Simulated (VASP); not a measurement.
BaSrCaMgSi2O8, 14 atoms in the cell. It takes space group P3m1 (No. 156, trigonal). Conventional cell: a = 5.532 Å, b = 5.532 Å, c = 6.991 Å, α = 90.00°, β = 90.00°, γ = 120.00°. Ba (site symmetry 3m) is surrounded by 12 O at 2.80 to 3.19 Å. Sr (site symmetry 3m) is surrounded by 1 O at 2.36 Å. Ca (site symmetry 3m) has 1 O at 2.27 Å as nearest neighbours. Around Mg (site symmetry 3m) lie 6 O at 2.08 to 2.09 Å. Si (site symmetry 3m) is surrounded by 4 O at 1.61 to 1.66 Å. Si (site symmetry 3m) has 4 O at 1.63 to 1.66 Å as nearest neighbours. Around O (site symmetry 3m) lie 1 Si at 1.61 Å. Around O (site symmetry 3m) lie 1 Si at 1.63 Å. The cell comes from a database or a generator and needn't be the stable form of this composition.

| Property | Result |
| --- | --- |
| Program | VASP 6.6.1 |
| Task | electric field gradients |
| Functional | PBE |
| Potentials or basis | VASP PAW PBE potentials, release 64 (Ba_sv, Sr_sv, Ca_sv, Mg, Si, O) |
| Cutoff | 520 eV |
| k mesh | 5 × 5 × 4 |
| Occupations | fermi-dirac, width 0.02 eV |
| Spin | no spin polarisation |
| Dipole correction | no |
| Further INCAR settings | ALGO = Normal; EDIFF = 1e-08; NBANDS = 57 |

Potentials or basis: VASP PAW PBE potentials, release 64 (Ba_sv, Sr_sv, Ca_sv, Mg, Si, O).

The run is started by

```console
$ cat potpaw_PBE.64/Ba_sv/POTCAR potpaw_PBE.64/Sr_sv/POTCAR potpaw_PBE.64/Ca_sv/POTCAR potpaw_PBE.64/Mg/POTCAR potpaw_PBE.64/Si/POTCAR potpaw_PBE.64/O/POTCAR > POTCAR
$ mpirun -np 1 vasp_std > vasp.out
```

Hardware: 1 thread of Intel(R) Xeon(R) 6975P-C (Granite Rapids) (shared host).

Question: How long does it take, and how much memory?

Answer: Run time: 3.3 min on 1 thread of Intel(R) Xeon(R) 6975P-C (Granite Rapids), with other jobs on the host, peak memory 0.43 GiB. Counts: scf iterations 19, k points 17.
